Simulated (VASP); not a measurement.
# MoPt (P-6m2) in VASP: further runs

The runs below take MoPt through single point, with r2SCAN.

All numbers are computed with VASP 6.6.1; they aren't measurements. Logs are shortened: lines on timing, memory, paths and dates and some standing lists are left out, and cuts for length are marked.

## (1) The cell of the first run

It takes space group P-6m2 (No. 187, hexagonal). Conventional cell: a = 2.821 Å, b = 2.821 Å, c = 4.527 Å, α = 90.00°, β = 90.00°, γ = 120.00°. Mo (site symmetry -6m2) has 6 Pt at 2.79 Å and 6 Mo at 2.82 Å within 3.7 Å. Pt (site symmetry -6m2) has 6 Mo at 2.79 Å and 6 Pt at 2.82 Å within 3.7 Å.

## (2) Single point, r2SCAN, collinear spin

Input file POSCAR:

```
MoPt
1.0
    2.8214747274      0.0000000000      0.0000000000
   -1.4107373637      2.4434687900      0.0000000000
    0.0000000000      0.0000000000      4.5270880000
Mo Pt
1 1
Direct
    0.6666666667      0.3333333333      0.0000000000
    0.3333333333      0.6666666667      0.5000000000
```

Input file INCAR.step1:

```
SYSTEM = MoPt
ALGO = Normal ; EDIFF = 1E-4
ENCUT = 520 ; GGA = PE
ISMEAR = -1 ; ISPIN = 2
LASPH = .TRUE. ; LCHARG = .FALSE.
LMAXMIX = 4 ; LREAL = .FALSE.
LWAVE = .TRUE. ; MAGMOM = 1.5 0.6
NBANDS = 23 ; NELM = 150
PREC = Accurate ; SIGMA = 0.05
```

Input file INCAR.step2:

```
SYSTEM = MoPt
ALGO = Normal ; EDIFF = 1E-7
ENCUT = 520 ; ISIF = 2
ISMEAR = -1 ; ISPIN = 2
ISTART = 1 ; LASPH = .TRUE.
LCHARG = .FALSE. ; LMAXMIX = 4
LMIXTAU = .TRUE. ; LORBIT = 11
LREAL = .FALSE. ; LWAVE = .FALSE.
MAGMOM = 1.5 0.6 ; METAGGA = R2SCAN
NBANDS = 23 ; NELM = 150
PREC = Accurate ; SIGMA = 0.05
```

Input file KPOINTS:

```
k-points
0
G
  16 16 9
  0 0 0
```

Potentials or basis: VASP PAW PBE potentials, release 64 (Mo_sv, Pt).

On the command line:

```sh
cat potpaw_PBE.64/Mo_sv/POTCAR potpaw_PBE.64/Pt/POTCAR > POTCAR
cp INCAR.step1 INCAR
mpirun -np 1 vasp_std > vasp.out
cp INCAR.step2 INCAR
mpirun -np 1 vasp_std > vasp.out
```

OUTCAR:

```text
SYSTEM = MoPt
   EDIFF = 1E-7
   ENCUT = 520
   ISIF = 2
   ISMEAR = -1
   ISPIN = 2
   ISTART = 1
   LASPH = .TRUE.
   LORBIT = 11
   LREAL = .FALSE.
   METAGGA = R2SCAN
   NELM = 150
   PREC = Accurate

 ion  position               nearest neighbor table
   1  0.667  0.333  0.000-   2 2.79   2 2.79   2 2.79   2 2.79   2 2.79   2 2.79
   2  0.333  0.667  0.500-   1 2.79   1 2.79   1 2.79   1 2.79   1 2.79   1 2.79

  LATTYP: Found a hexagonal cell.
 ALAT       =     2.8214747274
 C/A-ratio  =     1.6045112707

  Lattice vectors:

 A1 = (   2.8214747274,   0.0000000000,   0.0000000000)
 A2 = (  -1.4107373637,   2.4434687900,   0.0000000000)
 A3 = (   0.0000000000,   0.0000000000,   4.5270880000)

Analysis of symmetry for initial positions (statically):
=====================================================================
 Subroutine PRICEL returns:
 Original cell was already a primitive cell.

 Routine SETGRP: Setting up the symmetry group for a
 hexagonal supercell.

 Subroutine GETGRP returns: Found 12 space group operations
 (whereof 12 operations were pure point group operations)
 out of a pool of 24 trial point group operations.

The static configuration has the point symmetry D_3h.

Analysis of symmetry for dynamics (positions and initial velocities):
=====================================================================
 Subroutine PRICEL returns:
 Original cell was already a primitive cell.

 Routine SETGRP: Setting up the symmetry group for a
 hexagonal supercell.

 Subroutine GETGRP returns: Found 12 space group operations
 (whereof 12 operations were pure point group operations)
 out of a pool of 24 trial point group operations.

The dynamic configuration has the point symmetry D_3h.

Analysis of structural, dynamic, and magnetic symmetry:
=====================================================================
 Subroutine PRICEL returns:
 Original cell was already a primitive cell.

 Routine SETGRP: Setting up the symmetry group for a
 hexagonal supercell.

 Subroutine GETGRP returns: Found 12 space group operations
 (whereof 12 operations were pure point group operations)
 out of a pool of 24 trial point group operations.

The overall configuration has the point symmetry D_3h.

 Subroutine INISYM returns: Found 12 space group operations
 (whereof 12 operations are pure point group operations),
 and found     1 'primitive' translations

----------------------------------------------------------------------------------------

                                     Primitive cell

  volume of cell :      31.2106

  direct lattice vectors                    reciprocal lattice vectors
     2.821474727  0.000000000  0.000000000     0.354424582  0.204627128  0.000000000
    -1.410737364  2.443468790  0.000000000     0.000000000  0.409254255  0.000000000
     0.000000000  0.000000000  4.527088000     0.000000000  0.000000000  0.220892547

  length of vectors
     2.821474727  2.821474727  4.527088000     0.409254255  0.409254255  0.220892547

  position of ions in fractional coordinates (direct lattice)
     0.666666667  0.333333333  0.000000000
     0.333333333  0.666666667  0.500000000

  ion indices of the primitive-cell ions
   primitive index   ion index
                 1           1
                 2           2

----------------------------------------------------------------------------------------

 KPOINTS: k-points

Automatic generation of k-mesh.
 Grid dimensions read from file:
 generate k-points for:   16   16    9

 Generating k-lattice:

  Cartesian coordinates                     Fractional coordinates (reciprocal lattice)
     0.022151536  0.012789195  0.000000000     0.062500000  0.000000000  0.000000000
     0.000000000  0.025578391  0.000000000     0.000000000  0.062500000  0.000000000
     0.000000000  0.000000000  0.024543616     0.000000000  0.000000000  0.111111111

  Length of vectors
     0.025578391  0.025578391  0.024543616

  Shift w.r.t. Gamma in fractional coordinates (k-lattice)
     0.000000000  0.000000000  0.000000000

 Subroutine IBZKPT returns following result:
 ===========================================

 Found    150 irreducible k-points:

 Following reciprocal coordinates:
            Coordinates               Weight
  0.000000  0.000000  0.000000      1.000000
  0.062500  0.000000  0.000000      6.000000
  0.125000  0.000000  0.000000      6.000000
  0.187500  0.000000  0.000000      6.000000
  0.250000  0.000000  0.000000      6.000000
  0.312500  0.000000  0.000000      6.000000
[... 16 lines left out ...]
  0.187500  0.187500  0.000000      6.000000
  0.250000  0.187500  0.000000     12.000000
 [... further k-points ...]
   k-points           NKPTS =    150   k-points in BZ     NKDIM =    150   number of bands    NBANDS=     23
   number of dos      NEDOS =    301   number of ions     NIONS =      2
   total plane-waves  NPLWV =  20736
   dimension x,y,z NGX =    24 NGY =   24 NGZ =   36
   dimension x,y,z NGXF=    48 NGYF=   48 NGZF=   72
   ions per type =               1   1
   NGX,Y,Z   is equivalent  to a cutoff of  14.14, 14.14, 13.22 a.u.
   NGXF,Y,Z  is equivalent  to a cutoff of  28.28, 28.28, 26.44 a.u.
 SYSTEM =  MoPt
   PREC   = accura    normal or accurate (medium, high low for compatibility)
   ISTART =      1    job   : 0-new  1-cont  2-samecut
   ICHARG =      0    charge: 1-file 2-atom 10-const
   ISPIN  =      2    spin polarized calculation?
   LNONCOLLINEAR =      F non collinear calculations
   LSORBIT =      F    spin-orbit coupling
   LASPH  =      T    aspherical Exc in radial PAW
   ENCUT  =  520.0 eV  38.22 Ry    6.18 a.u.   5.25  5.25  8.42*2*pi/ulx,y,z
   NELM   =    150;   NELMIN=  2; NELMDL=  0     # of ELM steps
   EDIFF  = 0.1E-06   stopping-criterion for ELM
   LREAL  =      F    real-space projection
   EDIFFG = 0.1E-05   stopping-criterion for IOM
   NSW    =      0    number of steps for IOM
   IBRION =     -1    ionic relax: 0-MD 1-quasi-New 2-CG
   NFREE  =      0    steps in history (QN), initial steepest desc. (CG)
   ISIF   =      2    stress and relaxation
   ISYM   =      2    0-nonsym 1-usesym 2-fastsym
   POTIM  = 0.5000    time-step for ionic-motion
   TEBEG  =    0.0;   TEEND  =   0.0 temperature during run
   PSTRESS=    0.0 pullay stress
   NELECT =      24.0000    total number of electrons
   NUPDOWN=      -1.0000    fix difference up-down
   EMIN   =  10.00;   EMAX   =-10.00  energy-range for DOS
   EFERMI =   0.00;   METHOD = LEGACY
   ISMEAR =    -1;   SIGMA  =   0.05  broadening in eV -4-tet -1-fermi 0-gaus
   EFERMI_NEDOS =   21; number of points for ismear=-14 and -15
   IALGO  =     38    algorithm
   IMIX   =      4    mixing-type and parameters
     AMIX     =   0.40;   BMIX     =  1.00
     AMIX_MAG =   1.60;   BMIX_MAG =  1.00
  volume/ion in A,a.u.               =      15.61       105.31
  Fermi-wavevector in a.u.,A,eV,Ry     =   1.499839  2.834285 30.606533  2.249517
  Thomas-Fermi vector in A             =   2.611417
   LORBIT       =     11    0 simple, 1 ext, 2 COOP (PROOUT), +10 PAW based schemes
   METAGGA = R2SCAN    functional components
   LHFCALC =     F    Hartree Fock is set to
   AEXX    =    0.0000 exact exchange contribution
   IVDW    =     0    specifies the selected vdW correction
   LEPSILON=     F    determine dielectric tensor
   LRPA    =     F    only Hartree local field effects (RPA)
 spin polarized calculation
  energy-cutoff  :      520.00
  volume of cell :       31.21
 maximum number of plane-waves:       852
 NGX is ok and might be reduce to    24
   NGX = 11   NGY = 11   NGZ = 17

 number of electron      24.0000004 magnetization       0.0000001

 number of electron      24.0000004 magnetization      -0.0000000

 Free energy of the ion-electron system (eV)
  ---------------------------------------------------
  ext. energy  EPLUGINS =         0.00000000
  ---------------------------------------------------
  free energy    TOTEN  =       -77.88952574 eV

  energy without entropy =      -77.87967653  energy(sigma->0) =      -77.88460113

 E-fermi :  11.7437     XC(G=0): -14.5542

 val. band max:       11.7379466387   @ k =   0.2500   0.1250   0.1111
 cond. band min:      11.7606128318   @ k =   0.0625   0.0000   0.4444
 fundamental gap:      0.0226661931
 Fermi energy:        11.7436983227

 spin component 1

 k-point     1 :       0.0000    0.0000    0.0000
  band No.  band energies     occupation
      1     -51.3841      1.00000
      2     -24.8478      1.00000
      3     -24.0718      1.00000
      4     -24.0718      1.00000
      5       2.1212      1.00000
      6       5.0847      1.00000
[... 15 lines left out ...]
     22      32.9573      0.00000
     23      33.8483      0.00000

 k-point     2 :       0.0625    0.0000    0.0000
  band No.  band energies     occupation
      1     -51.3777      1.00000
      2     -24.8420      1.00000
      3     -24.1155      1.00000
      4     -24.0816      1.00000
      5       2.2662      1.00000
      6       5.1877      1.00000
[... 15 lines left out ...]
     22      32.2895      0.00000
     23      32.4149      0.00000

 k-point     3 :       0.1250    0.0000    0.0000
  band No.  band energies     occupation
      1     -51.3596      1.00000
      2     -24.8254      1.00000
      3     -24.2388      1.00000
      4     -24.1094      1.00000
      5       2.6863      1.00000
      6       5.4623      1.00000
[... 15 lines left out ...]
     22      30.9041      0.00000
     23      31.0054      0.00000
[... 495 lines left out ...]
 k-point    23 :       0.1875    0.1875    0.0000
  band No.  band energies     occupation
      1     -51.2600      1.00000
      2     -24.8036      1.00000
      3     -24.7341      1.00000
      4     -24.3433      1.00000
      5       5.2090      1.00000
      6       6.4450      1.00000
[... 15 lines left out ...]
     22      30.9257      0.00000
     23      32.2538      0.00000

 k-point    24 :       0.2500    0.1875    0.0000
  band No.  band energies     occupation
      1     -51.2344      1.00000
      2     -24.9165      1.00000
      3     -24.7106      1.00000
      4     -24.4298      1.00000
      5       5.7383      1.00000
      6       6.2183      1.00000
[... 15 lines left out ...]
     22      29.6381      0.00000
     23      31.3629      0.00000

 [... further k-points ...]

 spin component 2

 k-point     1 :       0.0000    0.0000    0.0000
  band No.  band energies     occupation
      1     -51.3841      1.00000
      2     -24.8478      1.00000
      3     -24.0718      1.00000
      4     -24.0718      1.00000
      5       2.1212      1.00000
      6       5.0847      1.00000
[... 15 lines left out ...]
     22      32.9573      0.00000
     23      33.8483      0.00000

 k-point     2 :       0.0625    0.0000    0.0000
  band No.  band energies     occupation
      1     -51.3777      1.00000
      2     -24.8420      1.00000
      3     -24.1155      1.00000
      4     -24.0816      1.00000
      5       2.2662      1.00000
      6       5.1877      1.00000
[... 15 lines left out ...]
     22      32.2895      0.00000
     23      32.4149      0.00000

 k-point     3 :       0.1250    0.0000    0.0000
  band No.  band energies     occupation
      1     -51.3596      1.00000
      2     -24.8254      1.00000
      3     -24.2388      1.00000
      4     -24.1094      1.00000
      5       2.6863      1.00000
      6       5.4623      1.00000
[... 15 lines left out ...]
     22      30.9041      0.00000
     23      31.0054      0.00000
[... 495 lines left out ...]
 k-point    23 :       0.1875    0.1875    0.0000
  band No.  band energies     occupation
      1     -51.2600      1.00000
      2     -24.8036      1.00000
      3     -24.7341      1.00000
      4     -24.3433      1.00000
      5       5.2090      1.00000
      6       6.4450      1.00000
[... 15 lines left out ...]
     22      30.9257      0.00000
     23      32.2538      0.00000

 k-point    24 :       0.2500    0.1875    0.0000
  band No.  band energies     occupation
      1     -51.2344      1.00000
      2     -24.9165      1.00000
      3     -24.7106      1.00000
      4     -24.4298      1.00000
      5       5.7383      1.00000
      6       6.2183      1.00000
[... 15 lines left out ...]
     22      29.6381      0.00000
     23      31.3629      0.00000

 [... further k-points ...]

------------------------ aborting loop because EDIFF is reached ----------------------------------------

  FORCE on cell =-STRESS in cart. coord.  units (eV):
  Direction    XX          YY          ZZ          XY          YZ          ZX
  --------------------------------------------------------------------------------------
  -------------------------------------------------------------------------------------
  Total       -1.3010166     -1.3010166     -0.7384334      0.0000000      0.0000000     -0.0000000
  in kB      -66.7869352    -66.7869352    -37.9070521      0.0000000      0.0000000     -0.0000000
  external PRESSURE =     -57.1603075 kB  Pullay stress =       0.0000000 kB

 VOLUME and BASIS-vectors are now :
 -----------------------------------------------------------------------------
  energy-cutoff  :      520.00
  volume of cell :       31.21
      direct lattice vectors                 reciprocal lattice vectors
     2.821474727  0.000000000  0.000000000     0.354424582  0.204627128  0.000000000
    -1.410737364  2.443468790  0.000000000     0.000000000  0.409254255  0.000000000
     0.000000000  0.000000000  4.527088000     0.000000000  0.000000000  0.220892547

 POSITION                                       TOTAL-FORCE (eV/Angst)
 -----------------------------------------------------------------------------------
      1.41074      0.81449      0.00000        -0.000000      0.000000      0.000000
     -0.00000      1.62898      2.26354         0.000000     -0.000000      0.000000
 -----------------------------------------------------------------------------------
    total drift:                               -0.000000      0.000000      0.000000

  FREE ENERGIE OF THE ION-ELECTRON SYSTEM (eV)
  ---------------------------------------------------
  free  energy   TOTEN  =       -77.8895257410 eV

  energy  without entropy=      -77.8796765273  energy(sigma->0) =      -77.88460113

 total charge

# of ion       s       p       d       tot
------------------------------------------
    1        2.338   6.177   3.824  12.339
    2        0.693   0.688   8.003   9.384
--------------------------------------------------
tot          3.031   6.864  11.828  21.723

 magnetization (x)

# of ion       s       p       d       tot
------------------------------------------
    1       -0.000   0.000  -0.000  -0.000
    2       -0.000  -0.000  -0.000  -0.000
--------------------------------------------------
tot         -0.000  -0.000  -0.000  -0.000
```

It took 15 min on 1 thread of Oxide Virtual Turin-like, shared host; peak memory 0.27 GiB.

Results:

```
Free energy                                           : -77.8895 eV
Pressure                                              : -5.7 GPa
Band gap on the k mesh                                : zero (filled and empty bands overlap)
Net moment                                            : 0.00 μB per cell
Valence electrons inside the program's atomic spheres : Mo 12.34; Pt 9.38
```

Stress tensor (GPa, compression positive):
```
-6.68  0.00  0.00
 0.00 -6.68  0.00
 0.00  0.00 -3.79
```

Levels at points of the mesh, in eV from the Fermi level:
Spin up:
```
           k point  band 10  band 11  band 12  band 13  band 14  band 15
(0.00, 0.00, 0.00)    -2.53    -2.53    -0.70    -0.70     0.27     2.25
(0.50, 0.00, 0.00)    -2.19    -1.54    -0.51     2.45     2.87     3.98
```
Spin down:
| k point | band 8 | band 9 | band 10 | band 11 | band 12 | band 13 | band 14 | band 15 | band 16 | band 17 |
| --- | --- | --- | --- | --- | --- | --- | --- | --- | --- | --- |
| (0.00, 0.00, 0.00) | -3.94 | -2.60 | -2.53 | -2.53 | -0.70 | -0.70 | 0.27 | 2.25 | 2.25 | 8.81 |
| (0.50, 0.00, 0.00) | -3.70 | -2.61 | -2.19 | -1.54 | -0.51 | 2.45 | 2.87 | 3.98 | 5.84 | 9.02 |

Caveat: the cell stands under tension; the PAW data sets were made with another functional, which shifts forces and pressure a little; spin-orbit coupling is left out, which moves the levels of the heavy elements.

## (3) Single point, r2SCAN, collinear spin

POSCAR is that of step 2.

Input file INCAR.step1:

```
  PREC = Accurate
  ENCUT = 520
  ISMEAR = -1
  SIGMA = 0.05
  LREAL = False
  LASPH = True
  NELM = 150
  ISPIN = 2
  MAGMOM = 0.35 0.35
  NUPDOWN = 0.7
  LMAXMIX = 4
  NBANDS = 23
  GGA = PE
  ALGO = Normal
  EDIFF = 1E-4
  LWAVE = True
  LCHARG = False
```

Input file INCAR.step2:

```
  PREC = Accurate
  ENCUT = 520
  EDIFF = 1E-7
  ISMEAR = -1
  SIGMA = 0.05
  LREAL = False
  LASPH = True
  NELM = 150
  ALGO = Normal
  ISIF = 2
  LWAVE = False
  LCHARG = True
  ISPIN = 2
  MAGMOM = 0.35 0.35
  LORBIT = 11
  NUPDOWN = 0.7
  LMAXMIX = 4
  METAGGA = R2SCAN
  LMIXTAU = True
  LELF = True
  LVHAR = True
  NBANDS = 23
  ISTART = 1
```

Input file KPOINTS:

```
regular mesh
0
Gamma
  16 16 9
```

Potentials or basis: VASP PAW PBE potentials, release 64 (Mo_sv, Pt).

On the command line:

```sh
cat potpaw_PBE.64/Mo_sv/POTCAR potpaw_PBE.64/Pt/POTCAR > POTCAR
cp INCAR.step1 INCAR
mpirun -np 1 vasp_std > vasp.out
cp INCAR.step2 INCAR
mpirun -np 1 vasp_std > vasp.out
```

Wall time 12 min (1 thread of Oxide Virtual Turin-like, shared host); peak memory 0.27 GiB.

It converged, with:

| Quantity | Value |
| --- | --- |
| Free energy | -77.7800 eV |
| Pressure | -4.5 GPa |
| Net moment | 0.70 μB per cell |
| Site moments | Mo +0.44; Pt +0.18 μB |
| Valence electrons inside the program's atomic spheres | Mo 12.34; Pt 9.38 |

Stress tensor (GPa, compression positive):
```
-5.31  0.00  0.00
 0.00 -5.31  0.00
 0.00  0.00 -2.74
```

Caveat: the cell stands under tension; the PAW data sets were made with another functional, which shifts forces and pressure a little; spin-orbit coupling is left out, which moves the levels of the heavy elements; the total moment is fixed, so each spin has its own Fermi level and the state may be an excited one.

The gap in the log of VASP goes by the Fermi energy; the results here count the filled bands.